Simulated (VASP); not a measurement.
A run of VASP 6.6.1:

Contents of INCAR:

```
SYSTEM = Li6WO6
  ALGO = Normal
  EDIFF = 1E-8
  ENCUT = 520
  GGA = PE
  ISIF = 2
  ISMEAR = -1
  LASPH = .True.
  LCHARG = .False.
  LEFG = .True.
  LREAL = .False.
  LWAVE = .False.
  NBANDS = 46
  NELM = 100
  PREC = Accurate
  SIGMA = 0.02
```

The input KPOINTS:

```
k-points
0
Gamma
  5 5 5
  0 0 0
```

POSCAR

```
Li6WO6
1.0
    2.8387384875      1.6389464299      4.5149881248
   -2.8387384875      1.6389464299      4.5149881248
    0.0000000000     -3.2778928598      4.5149881248
Li W O
6 1 6
Direct
    0.9152476200      0.2792905200      0.4889109000
    0.5110891000      0.0847523800      0.7207094800
    0.7207094800      0.5110891000      0.0847523800
    0.2792905200      0.4889109000      0.9152476200
    0.4889109000      0.9152476200      0.2792905200
    0.0847523800      0.7207094800      0.5110891000
    0.0000000000      0.0000000000      0.0000000000
    0.7962984100      0.0996189100      0.3512328600
    0.6487671400      0.2037015900      0.9003810900
    0.9003810900      0.6487671400      0.2037015900
    0.0996189100      0.3512328600      0.7962984100
    0.3512328600      0.7962984100      0.0996189100
    0.2037015900      0.9003810900      0.6487671400
```

Potentials or basis: VASP PAW PBE potentials, release 64 (Li_sv, W_sv, O).

Run with:

```console
$ cat potpaw_PBE.64/Li_sv/POTCAR potpaw_PBE.64/W_sv/POTCAR potpaw_PBE.64/O/POTCAR > POTCAR
$ mpirun -np 1 vasp_std > vasp.out
```

Hardware: 1 thread of AMD EPYC 7R43 64-Core Processor (Zen 3), on a shared host.

Question: How long does it take, and how much memory?

Answer: It took 4.6 min on 1 thread of AMD EPYC 7R43 64-Core Processor (Zen 3) (shared host), peak memory 0.27 GiB. Counts: scf iterations 18, k points 23.
